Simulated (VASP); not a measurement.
# NaPdO3 (Pm-3m) in VASP: a series of runs

The runs below take NaPdO3 through single point, with r2SCAN.

Everything below comes from runs of VASP 6.6.1. Logs are shortened: lines on timing, memory, paths and dates and some standing lists are left out, and cuts for length are marked.

### 1 The cell of the first run

It takes space group Pm-3m (No. 221, cubic). Conventional cell: a = 3.991 Å, b = 3.991 Å, c = 3.991 Å, α = 90.00°, β = 90.00°, γ = 90.00°. Within 3.7 Å of Na (site symmetry m-3m) lie 12 O at 2.82 Å and 8 Pd at 3.46 Å. Pd (site symmetry m-3m) has 6 O at 2.00 Å within 2.6 Å. Within 2.6 Å of O (site symmetry 4/mmm) lie 2 Pd at 2.00 Å.

### 2 Single point, r2SCAN

POSCAR reads:

```
NaPdO3
1.0
    3.9911490000      0.0000000000      0.0000000000
    0.0000000000      3.9911490000      0.0000000000
    0.0000000000      0.0000000000      3.9911490000
Na Pd O
1 1 3
Direct
    0.0000000000      0.0000000000      0.0000000000
    0.5000000000      0.5000000000      0.5000000000
    0.5000000000      0.5000000000      0.0000000000
    0.5000000000      0.0000000000      0.5000000000
    0.0000000000      0.5000000000      0.5000000000
```

INCAR.step1 reads:

```
PREC = Accurate
ENCUT = 520
ISMEAR = -1
SIGMA = 0.02
LREAL = False
LASPH = True
NELM = 100
NBANDS = 26
GGA = PE
ALGO = Normal
EDIFF = 1E-4
LWAVE = True
LCHARG = False
```

INCAR.step2 reads:

```
PREC = Accurate
ENCUT = 520
EDIFF = 1E-6
ISMEAR = -1
SIGMA = 0.02
LREAL = False
LASPH = True
NELM = 100
ALGO = Normal
ISIF = 2
LWAVE = False
LCHARG = False
METAGGA = R2SCAN
LMIXTAU = True
NBANDS = 26
ISTART = 1
```

KPOINTS reads:

```
regular mesh
0
Gamma
  2 2 2
```

Potentials or basis: VASP PAW PBE potentials, release 64 (Na_pv, Pd, O).

Launch:

```bash
$ cat potpaw_PBE.64/Na_pv/POTCAR potpaw_PBE.64/Pd/POTCAR potpaw_PBE.64/O/POTCAR > POTCAR
$ cp INCAR.step1 INCAR
$ mpirun -np 1 vasp_std > vasp.out
$ cp INCAR.step2 INCAR
$ mpirun -np 1 vasp_std > vasp.out
```

OUTCAR:

```text
PREC = Accurate
   ENCUT = 520
   EDIFF = 1E-6
   ISMEAR = -1
   LREAL = False
   LASPH = True
   NELM = 100
   ISIF = 2
   METAGGA = R2SCAN
   ISTART = 1

 ion  position               nearest neighbor table
   1  0.000  0.000  0.000-
   2  0.500  0.500  0.500-   3 2.00   4 2.00   5 2.00   3 2.00   4 2.00   5 2.00
   3  0.500  0.500  0.000-   2 2.00   2 2.00
   4  0.500  0.000  0.500-   2 2.00   2 2.00
   5  0.000  0.500  0.500-   2 2.00   2 2.00

  LATTYP: Found a simple cubic cell.
 ALAT       =     3.9911490000

  Lattice vectors:

 A1 = (   3.9911490000,   0.0000000000,   0.0000000000)
 A2 = (   0.0000000000,   3.9911490000,   0.0000000000)
 A3 = (   0.0000000000,   0.0000000000,   3.9911490000)

Analysis of symmetry for initial positions (statically):
=====================================================================
 Subroutine PRICEL returns:
 Original cell was already a primitive cell.

 Routine SETGRP: Setting up the symmetry group for a
 simple cubic supercell.

 Subroutine GETGRP returns: Found 48 space group operations
 (whereof 48 operations were pure point group operations)
 out of a pool of 48 trial point group operations.

The static configuration has the point symmetry O_h .

Analysis of symmetry for dynamics (positions and initial velocities):
=====================================================================
 Subroutine PRICEL returns:
 Original cell was already a primitive cell.

 Routine SETGRP: Setting up the symmetry group for a
 simple cubic supercell.

 Subroutine GETGRP returns: Found 48 space group operations
 (whereof 48 operations were pure point group operations)
 out of a pool of 48 trial point group operations.

The dynamic configuration has the point symmetry O_h .

 Subroutine INISYM returns: Found 48 space group operations
 (whereof 48 operations are pure point group operations),
 and found     1 'primitive' translations

----------------------------------------------------------------------------------------

                                     Primitive cell

  volume of cell :      63.5761

  direct lattice vectors                    reciprocal lattice vectors
     3.991149000  0.000000000  0.000000000     0.250554414  0.000000000  0.000000000
     0.000000000  3.991149000  0.000000000     0.000000000  0.250554414  0.000000000
     0.000000000  0.000000000  3.991149000     0.000000000  0.000000000  0.250554414

  length of vectors
     3.991149000  3.991149000  3.991149000     0.250554414  0.250554414  0.250554414

  position of ions in fractional coordinates (direct lattice)
     0.000000000  0.000000000  0.000000000
     0.500000000  0.500000000  0.500000000
     0.500000000  0.500000000  0.000000000
     0.500000000  0.000000000  0.500000000
     0.000000000  0.500000000  0.500000000

  ion indices of the primitive-cell ions
   primitive index   ion index
                 1           1
                 2           2
                 3           3
                 4           4
                 5           5

----------------------------------------------------------------------------------------

 KPOINTS: regular mesh

Automatic generation of k-mesh.
 Grid dimensions read from file:
 generate k-points for:    2    2    2

 Generating k-lattice:

  Cartesian coordinates                     Fractional coordinates (reciprocal lattice)
     0.125277207  0.000000000  0.000000000     0.500000000  0.000000000  0.000000000
     0.000000000  0.125277207  0.000000000     0.000000000  0.500000000  0.000000000
     0.000000000  0.000000000  0.125277207     0.000000000  0.000000000  0.500000000

  Length of vectors
     0.125277207  0.125277207  0.125277207

  Shift w.r.t. Gamma in fractional coordinates (k-lattice)
     0.000000000  0.000000000  0.000000000

 Subroutine IBZKPT returns following result:
 ===========================================

 Found      4 irreducible k-points:

 Following reciprocal coordinates:
            Coordinates               Weight
  0.000000  0.000000  0.000000      1.000000
  0.500000  0.000000  0.000000      3.000000
  0.500000  0.500000  0.000000      3.000000
  0.500000  0.500000  0.500000      1.000000
   k-points           NKPTS =      4   k-points in BZ     NKDIM =      4   number of bands    NBANDS=     26
   number of dos      NEDOS =    301   number of ions     NIONS =      5
   total plane-waves  NPLWV =  27000
   dimension x,y,z NGX =    30 NGY =   30 NGZ =   30
   dimension x,y,z NGXF=    60 NGYF=   60 NGZF=   60
   ions per type =               1   1   3
   NGX,Y,Z   is equivalent  to a cutoff of  12.50, 12.50, 12.50 a.u.
   NGXF,Y,Z  is equivalent  to a cutoff of  24.99, 24.99, 24.99 a.u.
 SYSTEM =  unknown system
   PREC   = accura    normal or accurate (medium, high low for compatibility)
   ISTART =      1    job   : 0-new  1-cont  2-samecut
   ICHARG =      0    charge: 1-file 2-atom 10-const
   ISPIN  =      1    spin polarized calculation?
   LNONCOLLINEAR =      F non collinear calculations
   LSORBIT =      F    spin-orbit coupling
   LASPH  =      T    aspherical Exc in radial PAW
   ENCUT  =  520.0 eV  38.22 Ry    6.18 a.u.   7.42  7.42  7.42*2*pi/ulx,y,z
   NELM   =    100;   NELMIN=  2; NELMDL=  0     # of ELM steps
   EDIFF  = 0.1E-05   stopping-criterion for ELM
   LREAL  =      F    real-space projection
   EDIFFG = 0.1E-04   stopping-criterion for IOM
   NSW    =      0    number of steps for IOM
   IBRION =     -1    ionic relax: 0-MD 1-quasi-New 2-CG
   NFREE  =      0    steps in history (QN), initial steepest desc. (CG)
   ISIF   =      2    stress and relaxation
   ISYM   =      2    0-nonsym 1-usesym 2-fastsym
   POTIM  = 0.5000    time-step for ionic-motion
   TEBEG  =    0.0;   TEEND  =   0.0 temperature during run
   PSTRESS=    0.0 pullay stress
   NELECT =      35.0000    total number of electrons
   NUPDOWN=      -1.0000    fix difference up-down
   EMIN   =  10.00;   EMAX   =-10.00  energy-range for DOS
   EFERMI =   0.00;   METHOD = LEGACY
   ISMEAR =    -1;   SIGMA  =   0.02  broadening in eV -4-tet -1-fermi 0-gaus
   EFERMI_NEDOS =   21; number of points for ismear=-14 and -15
   IALGO  =     38    algorithm
   IMIX   =      4    mixing-type and parameters
     AMIX     =   0.40;   BMIX     =  1.00
     AMIX_MAG =   1.60;   BMIX_MAG =  1.00
  volume/ion in A,a.u.               =      12.72        85.81
  Fermi-wavevector in a.u.,A,eV,Ry     =   1.341733  2.535509 24.493869  1.800249
  Thomas-Fermi vector in A             =   2.469943
   LORBIT       =      0    0 simple, 1 ext, 2 COOP (PROOUT), +10 PAW based schemes
   METAGGA = R2SCAN    functional components
   LHFCALC =     F    Hartree Fock is set to
   AEXX    =    0.0000 exact exchange contribution
   IVDW    =     0    specifies the selected vdW correction
   LEPSILON=     F    determine dielectric tensor
   LRPA    =     F    only Hartree local field effects (RPA)
 non-spin polarized calculation
  energy-cutoff  :      520.00
  volume of cell :       63.58
 maximum number of plane-waves:      1743
 NGX is ok and might be reduce to    30
   NGX = 15   NGY = 15   NGZ = 15

 number of electron      34.9999962 magnetization

 Free energy of the ion-electron system (eV)
  ---------------------------------------------------
  ext. energy  EPLUGINS =         0.00000000
  ---------------------------------------------------
  free energy    TOTEN  =       -46.00989135 eV

  energy without entropy =      -45.97568163  energy(sigma->0) =      -45.99278649

 E-fermi :   1.8908     XC(G=0): -10.8152

 val. band max:        1.7812245702   @ k =   0.5000   0.5000   0.5000
 cond. band min:       1.9110593801   @ k =   0.5000   0.0000   0.0000
 fundamental gap:      0.1298348099
 Fermi energy:         1.8908303261

 k-point     1 :       0.0000    0.0000    0.0000
  band No.  band energies     occupation
      1     -20.6866      2.00000
      2     -20.6866      2.00000
      3     -20.6866      2.00000
      4     -16.9003      2.00000
      5     -16.0060      2.00000
      6     -16.0060      2.00000
[... 18 lines left out ...]
     25      16.9541      0.00000
     26      16.9541      0.00000

 k-point     2 :       0.5000    0.0000    0.0000
  band No.  band energies     occupation
      1     -20.7077      2.00000
      2     -20.6854      2.00000
      3     -20.6854      2.00000
      4     -16.5661      2.00000
      5     -15.9882      2.00000
      6     -15.7976      2.00000
[... 18 lines left out ...]
     25      16.3700      0.00000
     26      16.3700      0.00000

 k-point     3 :       0.5000    0.5000    0.0000
  band No.  band energies     occupation
      1     -20.6997      2.00000
      2     -20.6997      2.00000
      3     -20.6841      2.00000
      4     -16.2783      2.00000
      5     -15.7550      2.00000
      6     -15.7550      2.00000
[... 18 lines left out ...]
     25      15.2501      0.00000
     26      17.5967      0.00000

 k-point     4 :       0.5000    0.5000    0.5000
  band No.  band energies     occupation
      1     -20.6943      2.00000
      2     -20.6943      2.00000
      3     -20.6943      2.00000
      4     -15.7402      2.00000
      5     -15.7402      2.00000
      6     -15.7402      2.00000
[... 18 lines left out ...]
     25      14.8204      0.00000
     26      14.8204      0.00000

------------------------ aborting loop because EDIFF is reached ----------------------------------------

  FORCE on cell =-STRESS in cart. coord.  units (eV):
  Direction    XX          YY          ZZ          XY          YZ          ZX
  --------------------------------------------------------------------------------------
  -------------------------------------------------------------------------------------
  Total       -2.4107492     -2.4107492     -2.4107492     -0.0000000      0.0000000     -0.0000000
  in kB      -60.7531495    -60.7531495    -60.7531495     -0.0000000      0.0000000     -0.0000000
  external PRESSURE =     -60.7531495 kB  Pullay stress =       0.0000000 kB

 VOLUME and BASIS-vectors are now :
 -----------------------------------------------------------------------------
  energy-cutoff  :      520.00
  volume of cell :       63.58
      direct lattice vectors                 reciprocal lattice vectors
     3.991149000  0.000000000  0.000000000     0.250554414  0.000000000  0.000000000
     0.000000000  3.991149000  0.000000000     0.000000000  0.250554414  0.000000000
     0.000000000  0.000000000  3.991149000     0.000000000  0.000000000  0.250554414

 POSITION                                       TOTAL-FORCE (eV/Angst)
 -----------------------------------------------------------------------------------
      0.00000      0.00000      0.00000         0.000000      0.000000      0.000000
      1.99557      1.99557      1.99557         0.000000      0.000000      0.000000
      1.99557      1.99557      0.00000         0.000000      0.000000      0.000000
      1.99557      0.00000      1.99557         0.000000      0.000000      0.000000
      0.00000      1.99557      1.99557         0.000000      0.000000      0.000000
 -----------------------------------------------------------------------------------
    total drift:                                0.000000      0.000000     -0.000000

  FREE ENERGIE OF THE ION-ELECTRON SYSTEM (eV)
  ---------------------------------------------------
  free  energy   TOTEN  =       -46.0098913495 eV

  energy  without entropy=      -45.9756816290  energy(sigma->0) =      -45.99278649
```

Run time: 84 s. Hardware: 1 thread of Intel Xeon 8259CL, shared host; peak memory 0.17 GiB.

What came out:

```
Free energy            : -46.0099 eV
Pressure               : -6.1 GPa
Band gap on the k mesh : zero (an odd number of electrons rules out a gap without spin polarisation)
```

Caveat: the k points lie up to 0.79 Å⁻¹ apart, too coarse for converged energies and pressures of a metal; the PAW data sets were made with another functional, which shifts forces and pressure a little; an odd number of electrons without spin polarisation forces a metal; a magnetic or distorted state may lie lower.

[end of part 1 of 2]
